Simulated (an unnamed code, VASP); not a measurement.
# Cross-check of Zn23Sb8N24 (V_Zn hop (3.1 A)) between VASP and the unnamed code

One calculation is typed for both programs; each brings its own data sets. How far apart do they land? Of the first pair: The structure shown is the start of the unnamed-code relaxation below; VASP solves that cell, so the two are compared at the walk's first step.

Calculated with the unnamed code; plane waves, with VASP 6.6.1 beside it; PBEsol.

## (1) Set-up

The cell holds 55 atoms: 23 Zn, 8 Sb and 24 N. Its edges and angles: a = 9.402 Å, b = 9.402 Å, c = 11.075 Å, α = 114.5°, β = 114.5°, γ = 88.1°. It derives from Zn3SbN3 (Zn3SbN3 (Cm)). Nearest the centre at fractional (0.761, 0.650, 0.340): N51 at 1.21 Å, Zn19 at 1.57 Å, N52 at 2.47 Å, N50 at 2.53 Å, Zn20 at 2.56 Å, Zn15 at 2.79 Å, N38 at 2.83 Å, Sb30 at 3.02 Å.

As a file:

```cif
data_structure
_symmetry_space_group_name_H-M 'P 1'
_symmetry_Int_Tables_number 1
_cell_length_a 9.4017
_cell_length_b 9.4017
_cell_length_c 11.0746
_cell_angle_alpha 114.503
_cell_angle_beta 114.503
_cell_angle_gamma 88.057
_cell_volume 799.17
loop_
_atom_site_label
_atom_site_type_symbol
_atom_site_fract_x
_atom_site_fract_y
_atom_site_fract_z
_atom_site_occupancy
Zn1 Zn 0.17504 0.17857 0.43889 1
Zn2 Zn 0.34204 0.12212 0.24226 1
Zn3 Zn 0.12486 0.34492 0.24148 1
Zn4 Zn 0.17654 0.18048 0.94184 1
Zn5 Zn 0.34270 0.12217 0.74266 1
Zn6 Zn 0.11922 0.34020 0.73769 1
Zn7 Zn 0.17627 0.67900 0.44187 1
Zn8 Zn 0.34506 0.62206 0.23849 1
Zn9 Zn 0.11898 0.84315 0.23727 1
Zn10 Zn 0.18120 0.67673 0.94028 1
Zn11 Zn 0.33984 0.62128 0.73790 1
Zn12 Zn 0.11968 0.84232 0.73679 1
Zn13 Zn 0.67576 0.17793 0.44098 1
Zn14 Zn 0.84358 0.12492 0.24214 1
Zn15 Zn 0.62291 0.34025 0.23915 1
Zn16 Zn 0.67736 0.17830 0.93741 1
Zn17 Zn 0.84060 0.12346 0.74022 1
Zn18 Zn 0.62005 0.34214 0.73668 1
Zn19 Zn 0.84420 0.62077 0.23760 1
Zn20 Zn 0.61869 0.84105 0.23926 1
Zn21 Zn 0.68043 0.67591 0.94061 1
Zn22 Zn 0.84061 0.61901 0.73911 1
Zn23 Zn 0.61811 0.84246 0.73933 1
Sb24 Sb 0.46847 0.46642 0.49944 1
Sb25 Sb 0.47158 0.46999 0.00305 1
Sb26 Sb 0.46935 0.96887 0.50231 1
Sb27 Sb 0.46909 0.96784 0.99685 1
Sb28 Sb 0.96795 0.46721 0.50032 1
Sb29 Sb 0.96810 0.46721 0.99685 1
Sb30 Sb 0.97195 0.96840 0.49876 1
Sb31 Sb 0.96702 0.96895 0.99707 1
N32 N 0.02949 0.29746 0.35152 1
N33 N 0.29422 0.02947 0.35252 1
N34 N 0.15416 0.15007 0.09403 1
N35 N 0.02836 0.29602 0.85215 1
N36 N 0.29657 0.02723 0.85060 1
N37 N 0.15466 0.15129 0.59488 1
N38 N 0.02604 0.79536 0.34964 1
N39 N 0.29408 0.53235 0.35152 1
N40 N 0.15226 0.64810 0.09337 1
N41 N 0.02669 0.79555 0.84783 1
N42 N 0.29222 0.52606 0.84916 1
N43 N 0.15448 0.65323 0.59642 1
N44 N 0.52686 0.29286 0.35053 1
N45 N 0.79147 0.02659 0.34909 1
N46 N 0.64982 0.15214 0.09646 1
N47 N 0.52741 0.29112 0.84938 1
N48 N 0.79206 0.02718 0.85027 1
N49 N 0.65295 0.15374 0.59753 1
N50 N 0.53142 0.79373 0.35217 1
N51 N 0.79716 0.52873 0.34952 1
N52 N 0.65161 0.64852 0.09513 1
N53 N 0.52603 0.79217 0.84683 1
N54 N 0.79299 0.53207 0.84970 1
N55 N 0.64910 0.65195 0.59576 1
```

## (2) the unnamed code: relaxation, PBEsol

The unnamed code runs on its default PAW (the set named soft_2) files.

The two programs are compared at the cell with which this relaxation starts, whose forces are those of its first step.

input.yaml

```yaml
crystal:
  lattice:
    - [6.75971426, -6.53433939, 0.00612541]
    - [6.75971426, 6.53433939, 0.00612541]
    - [-6.39637934, 0.0, 9.04065438]
  atoms:
    - { symbol: Zn, position: [0.17849326, 0.17849326, 0.44043488] }
    - { symbol: Zn, position: [0.34319894, 0.12155238, 0.24001245] }
    - { symbol: Zn, position: [0.12155238, 0.34319894, 0.24001245] }
    - { symbol: Sb, position: [0.46963901, 0.46963901, 0.50000293] }
    - { symbol: "N", position: [0.02893677, 0.29398648, 0.34957044] }
    - { symbol: "N", position: [0.29398648, 0.02893677, 0.34957044] }
    - { symbol: "N", position: [0.15126316, 0.15126316, 0.09434241] }
    - { symbol: Zn, position: [0.17849326, 0.17849326, 0.94043488] }
    - { symbol: Zn, position: [0.34319894, 0.12155238, 0.74001245] }
    - { symbol: Zn, position: [0.12155238, 0.34319894, 0.74001245] }
    - { symbol: Sb, position: [0.46963901, 0.46963901, 1.00000293] }
    - { symbol: "N", position: [0.02893677, 0.29398648, 0.84957044] }
    - { symbol: "N", position: [0.29398648, 0.02893677, 0.84957044] }
    - { symbol: "N", position: [0.15126316, 0.15126316, 0.59434241] }
    - { symbol: Zn, position: [0.17849326, 0.67849326, 0.44043488] }
    - { symbol: Zn, position: [0.34319894, 0.62155238, 0.24001245] }
    - { symbol: Zn, position: [0.12155238, 0.84319894, 0.24001245] }
    - { symbol: Sb, position: [0.46963901, 0.96963901, 0.50000293] }
    - { symbol: "N", position: [0.02893677, 0.79398648, 0.34957044] }
    - { symbol: "N", position: [0.29398648, 0.52893677, 0.34957044] }
    - { symbol: "N", position: [0.15126316, 0.65126316, 0.09434241] }
    - { symbol: Zn, position: [0.17849326, 0.67849326, 0.94043488] }
    - { symbol: Zn, position: [0.34319894, 0.62155238, 0.74001245] }
    - { symbol: Zn, position: [0.12155238, 0.84319894, 0.74001245] }
    - { symbol: Sb, position: [0.46963901, 0.96963901, 1.00000293] }
    - { symbol: "N", position: [0.02893677, 0.79398648, 0.84957044] }
    - { symbol: "N", position: [0.29398648, 0.52893677, 0.84957044] }
    - { symbol: "N", position: [0.15126316, 0.65126316, 0.59434241] }
    - { symbol: Zn, position: [0.67849326, 0.17849326, 0.44043488] }
    - { symbol: Zn, position: [0.84319894, 0.12155238, 0.24001245] }
    - { symbol: Zn, position: [0.62155238, 0.34319894, 0.24001245] }
    - { symbol: Sb, position: [0.96963901, 0.46963901, 0.50000293] }
    - { symbol: "N", position: [0.52893677, 0.29398648, 0.34957044] }
    - { symbol: "N", position: [0.79398648, 0.02893677, 0.34957044] }
    - { symbol: "N", position: [0.65126316, 0.15126316, 0.09434241] }
    - { symbol: Zn, position: [0.67849326, 0.17849326, 0.94043488] }
    - { symbol: Zn, position: [0.84319894, 0.12155238, 0.74001245] }
    - { symbol: Zn, position: [0.62155238, 0.34319894, 0.74001245] }
    - { symbol: Sb, position: [0.96963901, 0.46963901, 1.00000293] }
    - { symbol: "N", position: [0.52893677, 0.29398648, 0.84957044] }
    - { symbol: "N", position: [0.79398648, 0.02893677, 0.84957044] }
    - { symbol: "N", position: [0.65126316, 0.15126316, 0.59434241] }
    - { symbol: Zn, position: [0.84319894, 0.62155238, 0.24001245] }
    - { symbol: Zn, position: [0.62155238, 0.84319894, 0.24001245] }
    - { symbol: Sb, position: [0.96963901, 0.96963901, 0.50000293] }
    - { symbol: "N", position: [0.52893677, 0.79398648, 0.34957044] }
    - { symbol: "N", position: [0.79398648, 0.52893677, 0.34957044] }
    - { symbol: "N", position: [0.65126316, 0.65126316, 0.09434241] }
    - { symbol: Zn, position: [0.67849326, 0.67849326, 0.94043488] }
    - { symbol: Zn, position: [0.84319894, 0.62155238, 0.74001245] }
    - { symbol: Zn, position: [0.62155238, 0.84319894, 0.74001245] }
    - { symbol: Sb, position: [0.96963901, 0.96963901, 1.00000293] }
    - { symbol: "N", position: [0.52893677, 0.79398648, 0.84957044] }
    - { symbol: "N", position: [0.79398648, 0.52893677, 0.84957044] }
    - { symbol: "N", position: [0.65126316, 0.65126316, 0.59434241] }
basis:
  ecutwfc: 420
  xc_grid: 2
hamiltonian:
  xc: pbesol
kpoints:
  mp_grid: { grid: [1, 1, 1], shift: [0.25, 0.25, 0.25] }
scf:
  occupations: { method: fermi_dirac, width: 0.01 }
  max_iter: 150
output:
  forces: true
relax:
  f_tol: 0.02
  max_steps: 70
  random_displacement: { amplitude: 0.03, seed: 4167 }
```

Launch:

```console
$ dft run input.yaml --threads 32 --pin off --max-ram 84787MiB --backend cuda --events-out ev --progress --plain --runs-dir out --max-vram 78GiB
```

The log of the run:

```text
[...]
Engine: dft, aarch64-unknown-linux-gnu
[...]
Pseudopotential: Zn, paw, valence charge 12, recommended cutoff 420 eV (normal), Zn.paw
Pseudopotential: Sb, paw, valence charge 15, recommended cutoff 420 eV (normal), Sb.paw
Pseudopotential: N, paw, valence charge 5, recommended cutoff 420 eV (normal), N.paw
Functional definition: PBEsol
[...]
Crystal: 55 atoms, lattice volume = 799.168 Å³
Basis set: ecut = 420 eV, 15649 PW (Γ), exchange–correlation on 128×128×150 points (8 copies of the dense FFT grid, shifted against one another)
Bands: 313, of which v1, the nominal top of the filled ones, is band 258 counted from 1 (257 counted from 0)
[...]
k-points: 1
[...]
SCF 1 converged in 22 iterations: F = -135800.772660 eV  dr2 = 8.48e-6
[...]
relax step   1: F+E_penalty+E_count = -135800.77265982 eV  Δ(F+E_penalty+E_count) = +0.000e0 eV  max|allowed force component| = 1.708e0 eV/Å  Δτ_max = 0.0000 Å  (22 SCF iters, dr2 threshold 1.00e-5 eV [...]
[...]
SCF iter   1: F=—  HF=-135801.445873 eV  |F-HF|=—  |Δ(HF+E_count)|=         —  Δρ=8.79e-3  dr2=9.82e-1  ethr=2.23e-4  ⟨swp⟩=1.0  Hψ=1052  notcnv=0  defer=50
preconditioner: auto → Resta (q_TF=auto, 2.536 Å⁻¹)  ε∞=5.4  [insulator: Δε(μ)=0.170 eV  Ē_g=14.148 eV  σ=0.010 eV  W_gap=1.00  n_scr=222 (ndim 8)  ℏωp=29.8 eV  f_vac=0.028  D(μ)=0.08/eV (n_scr^D=0)   [...]
SCF iter   2: F=—  HF=-135801.685636 eV  |F-HF|=—  |Δ(HF+E_count)|=   2.40e-1  Δρ=2.21e-2  dr2=6.70e0  ethr=1.90e-4  ⟨swp⟩=3.0  Hψ=465  notcnv=0  defer=50  recentre
[...]
SCF 7 converged in 12 iterations: F = -135801.532609 eV  dr2 = 3.51e-8
[...]
SCF converged after 12 iterations
[...]
--- Relaxed structure (7 steps of the walk, 5 accepted, 0 SCFs on fresh bases) ---
[...]
```

Run time: 5.3 s. Hardware: 1 × NVIDIA GB200 (shared by up to 2 runs) with 32 threads of Arm Neoverse V2, shared host; peak memory 1.3 GiB.

## (3) VASP: single point, PBEsol, start cell, pair 1

The same cell, functional, mesh and smearing now go to VASP, with its own data sets.

Lines of VASP's logs that name or quote its potential files are left out.

INCAR

```
SYSTEM = Zn23Sb8N24
PREC = Accurate
ENCUT = 520
EDIFF = 1E-06
NELM = 120
ISMEAR = -1
SIGMA = 0.01
LREAL = Auto
ALGO = Normal
GGA = PS
NBANDS = 256
LORBIT = 11
LWAVE = .FALSE.
LCHARG = .FALSE.
ISIF = 2
ISYM = 0
LASPH = .TRUE.
GGA_COMPAT = .FALSE.
NCORE = 2
```

POSCAR

```
Zn23Sb8N24
1.0
    6.7597142595     -6.5343393903      0.0061254106
    6.7597142595      6.5343393903      0.0061254106
   -6.3963793386      0.0000000000      9.0406543823
Zn Sb N
23 8 24
Direct
    0.1750367543      0.1785719242      0.4388879205
    0.3420357226      0.1221206074      0.2422564517
    0.1248565619      0.3449247148      0.2414783604
    0.1765424817      0.1804755495      0.9418359289
    0.3426957449      0.1221684790      0.7426622269
    0.1192158432      0.3402022221      0.7376884010
    0.1762679918      0.6789966999      0.4418663720
    0.3450606723      0.6220588341      0.2384867184
    0.1189754326      0.8431496325      0.2372733763
    0.1811988585      0.6767347967      0.9402798121
    0.3398419886      0.6212782425      0.7379015348
    0.1196761717      0.8423199950      0.7367948267
    0.6757601001      0.1779285971      0.4409825481
    0.8435831761      0.1249183319      0.2421359603
    0.6229123007      0.3402517455      0.2391530672
    0.6773567030      0.1783008988      0.9374054562
    0.8405952403      0.1234607727      0.7402223864
    0.6200518182      0.3421354304      0.7366840857
    0.8442008472      0.6207658659      0.2375963494
    0.6186856597      0.8410493775      0.2392590660
    0.6804273501      0.6759127392      0.9406057903
    0.8406113923      0.6190128628      0.7391123385
    0.6181097241      0.8424629314      0.7393329189
    0.4684721851      0.4664214804      0.4994409919
    0.4715768821      0.4699852904      0.0030504609
    0.4693521240      0.9688670412      0.5023077009
    0.4690908764      0.9678406053      0.9968524206
    0.9679464388      0.4672072202      0.5003187716
    0.9680987464      0.4672064902      0.9968535224
    0.9719535651      0.9684030914      0.4987597499
    0.9670221223      0.9689503968      0.9970673573
    0.0294894519      0.2974583919      0.3515229292
    0.2942228575      0.0294677083      0.3525206393
    0.1541561769      0.1500700714      0.0940348401
    0.0283565181      0.2960193827      0.8521521495
    0.2965724180      0.0272261391      0.8506039802
    0.1546553643      0.1512885359      0.5948823769
    0.0260395991      0.7953599083      0.3496393576
    0.2940752734      0.5323549077      0.3515163440
    0.1522593567      0.6481013702      0.0933668545
    0.0266859158      0.7955471120      0.8478328184
    0.2922213448      0.5260628870      0.8491628314
    0.1544844008      0.6532341298      0.5964227991
    0.5268587958      0.2928642160      0.3505253852
    0.7914748803      0.0265926632      0.3490885579
    0.6498187005      0.1521402351      0.0964628925
    0.5274065713      0.2911164266      0.8493838926
    0.7920618674      0.0271796504      0.8502682974
    0.6529517982      0.1537429563      0.5975296074
    0.5314219329      0.7937284795      0.3521739439
    0.7971602894      0.5287322364      0.3495187660
    0.6516091546      0.6485177939      0.0951298603
    0.5260345309      0.7921670190      0.8468331108
    0.7929949326      0.5320657249      0.8497043615
    0.6490987700      0.6519452705      0.5957567166
```

KPOINTS

```
Points of the shifted mesh
1
Reciprocal
 0.2500000000  0.2500000000  0.2500000000 1
```

The projector-augmented-wave data sets are Zn, Sb and N (PBE family, release 64).

Launch:

```console
$ mpirun -np 8 vasp_std
```

The log of the run:

```text
[banner, memory and clock lines left out]
running    8 mpi-ranks, on    1 nodes
[...]
|                                                                             |
|               ----> ADVICE to this user running VASP <----                  |
|                                                                             |
|     You enforced a specific xc type in the INCAR file but a different       |
|     [... a line on the potential file left out ...]
|     I HOPE YOU KNOW WHAT YOU ARE DOING!                                     |
|                                                                             |

 LDA part: xc-table for (Slater+PW92), standard interpolation
 POSCAR, INCAR and KPOINTS ok, starting setup
[...]
entering main loop
       N       E                     dE             d eps       ncg     rms          rms(c)
DAV:   1     0.500584260622E+04    0.50058E+04   -0.18595E+05   512   0.215E+03
DAV:   2     0.865989298737E+03   -0.41399E+04   -0.39967E+04   512   0.569E+02
DAV:   3    -0.166570686092E+03   -0.10326E+04   -0.96503E+03   552   0.235E+02
DAV:   4    -0.317754116040E+03   -0.15118E+03   -0.14756E+03   576   0.898E+01
[...]
DAV:  23    -0.271152060406E+03   -0.20315E-05   -0.10850E-05   456   0.165E-02    0.374E-02
DAV:  24    -0.271152057658E+03    0.27483E-05   -0.10621E-05   480   0.980E-03    0.202E-02
DAV:  25    -0.271152056995E+03    0.66307E-06   -0.61126E-06   320   0.103E-02
   1 F= -.27115206E+03 E0= -.27114090E+03  d E =-.223148E-01
```

Parts of OUTCAR (step 3):

```text
  Total       -4.3298506      4.9842379      2.8337905     -0.8518240      2.1570196      0.7806792
  in kB       -8.6805104      9.9924300      5.6812001     -1.7077419      4.3244058      1.5651103
  external PRESSURE =       2.3310399 kB  Pullay stress =       0.0000000 kB

 POSITION                                       TOTAL-FORCE (eV/Angst)
 -----------------------------------------------------------------------------------
     -0.41700      0.02310      3.97000         0.073840     -0.175210      0.085928
      1.58800     -1.43700      2.19300        -0.103635     -0.102597     -0.140949
      1.63100      1.43800      2.18600        -0.116335     -0.048477     -0.168184
     -3.61100      0.02570      8.51700         0.171608     -0.486951     -0.211655
     -1.60800     -1.44100      6.71700         0.016872     -0.069246     -0.193026
     -1.61300      1.44400      6.67200         0.065136      0.028673      0.048983
      2.95500      3.28500      4.00000         0.181239      0.020866     -0.201970
      5.01200      1.81000      2.16200         0.479308     -0.248536      0.704607
      4.98600      4.73200      2.15100        -0.015221     -0.200399      0.053976
     -0.21500      3.23800      8.50600         0.019969      0.584009     -0.051965
      1.77700      1.83900      6.67700        -0.167613     -0.192921      0.384964
      1.79000      4.72200      6.66700         0.004063      0.161378      0.159271
      2.95000     -3.25300      3.99200         0.047051     -0.314470     -0.068008
      4.99800     -4.69600      2.19500        -0.203599     -0.059422     -0.005084
[...]
-----------------------------------------------------------------------------------
    total drift:                               -0.030156     -0.012713     -0.019429

  FREE ENERGIE OF THE ION-ELECTRON SYSTEM (eV)
  ---------------------------------------------------
  free  energy   TOTEN  =      -271.1520569949 eV

  energy  without entropy=     -271.1297422288  energy(sigma->0) =     -271.14089961

[... 3 further parts left out ...]
[key lines of the parts left out:]
E-fermi :   3.3452
```

The run ends at a pressure of 0.23 GPa, with forces up to 1.7 eV/Å.

## (4) Side by side

Known differences besides the potentials themselves: the data sets hold 516 valence electrons in the unnamed code (on its default PAW (the set named soft_2) files) and 436 in VASP; the cutoff is 420 eV in the unnamed code and 520 eV in VASP (PREC = Accurate, projectors in real space); the unnamed code makes its cores anew for this functional, VASP keeps those of its PBE data sets. Total energies have different zeros and are not compared.

Forces on 9 of the 55 atoms, those with the largest forces and the largest differences (eV/Å; atoms numbered as in POSCAR):

```
atom         unnamed x, y, z            VASP x, y, z
Zn15     0.671, 0.588, 0.898     0.681, 0.620, 0.900
Sb24    1.708, 0.487, -0.127    1.618, 0.510, -0.054
Sb26   0.109, -0.860, -0.358   0.031, -0.872, -0.287
Sb27   -0.344, -0.168, 0.564   -0.466, -0.187, 0.664
Sb28     0.559, 1.054, 0.053     0.495, 1.068, 0.166
Sb29    -0.030, 0.493, 0.633    -0.149, 0.537, 0.730
Sb30    -0.269, 0.589, 0.411    -0.378, 0.620, 0.505
 N50   -0.545, 0.930, -0.219   -0.543, 0.892, -0.213
 N51  -0.721, -0.701, -0.337  -0.714, -0.646, -0.359
```

The forces differ by 37 meV/Å r.m.s., which is 9.6 % of the r.m.s. force of 0.389 eV/Å (both taken over all components). VASP's last cycles still show a density residual of 2e-03, so its state may not be settled.

(Continued in part 2 of 3.)

[Lines on the potential files, build, host, timing and source positions are cut from VASP's logs without a mark.]

[Logs are printed without paths, hosts, clocks, repeated set-up lines and the standing remarks that a program may print on its own settings, such as how far it seeks lower states.]

[Hosts, paths, dates, database ids (printed as entryN), source tags and the programs' standing remarks are cut or masked in the printed files.]

[VASP runs that did not converge can be left out without a line of their own.]
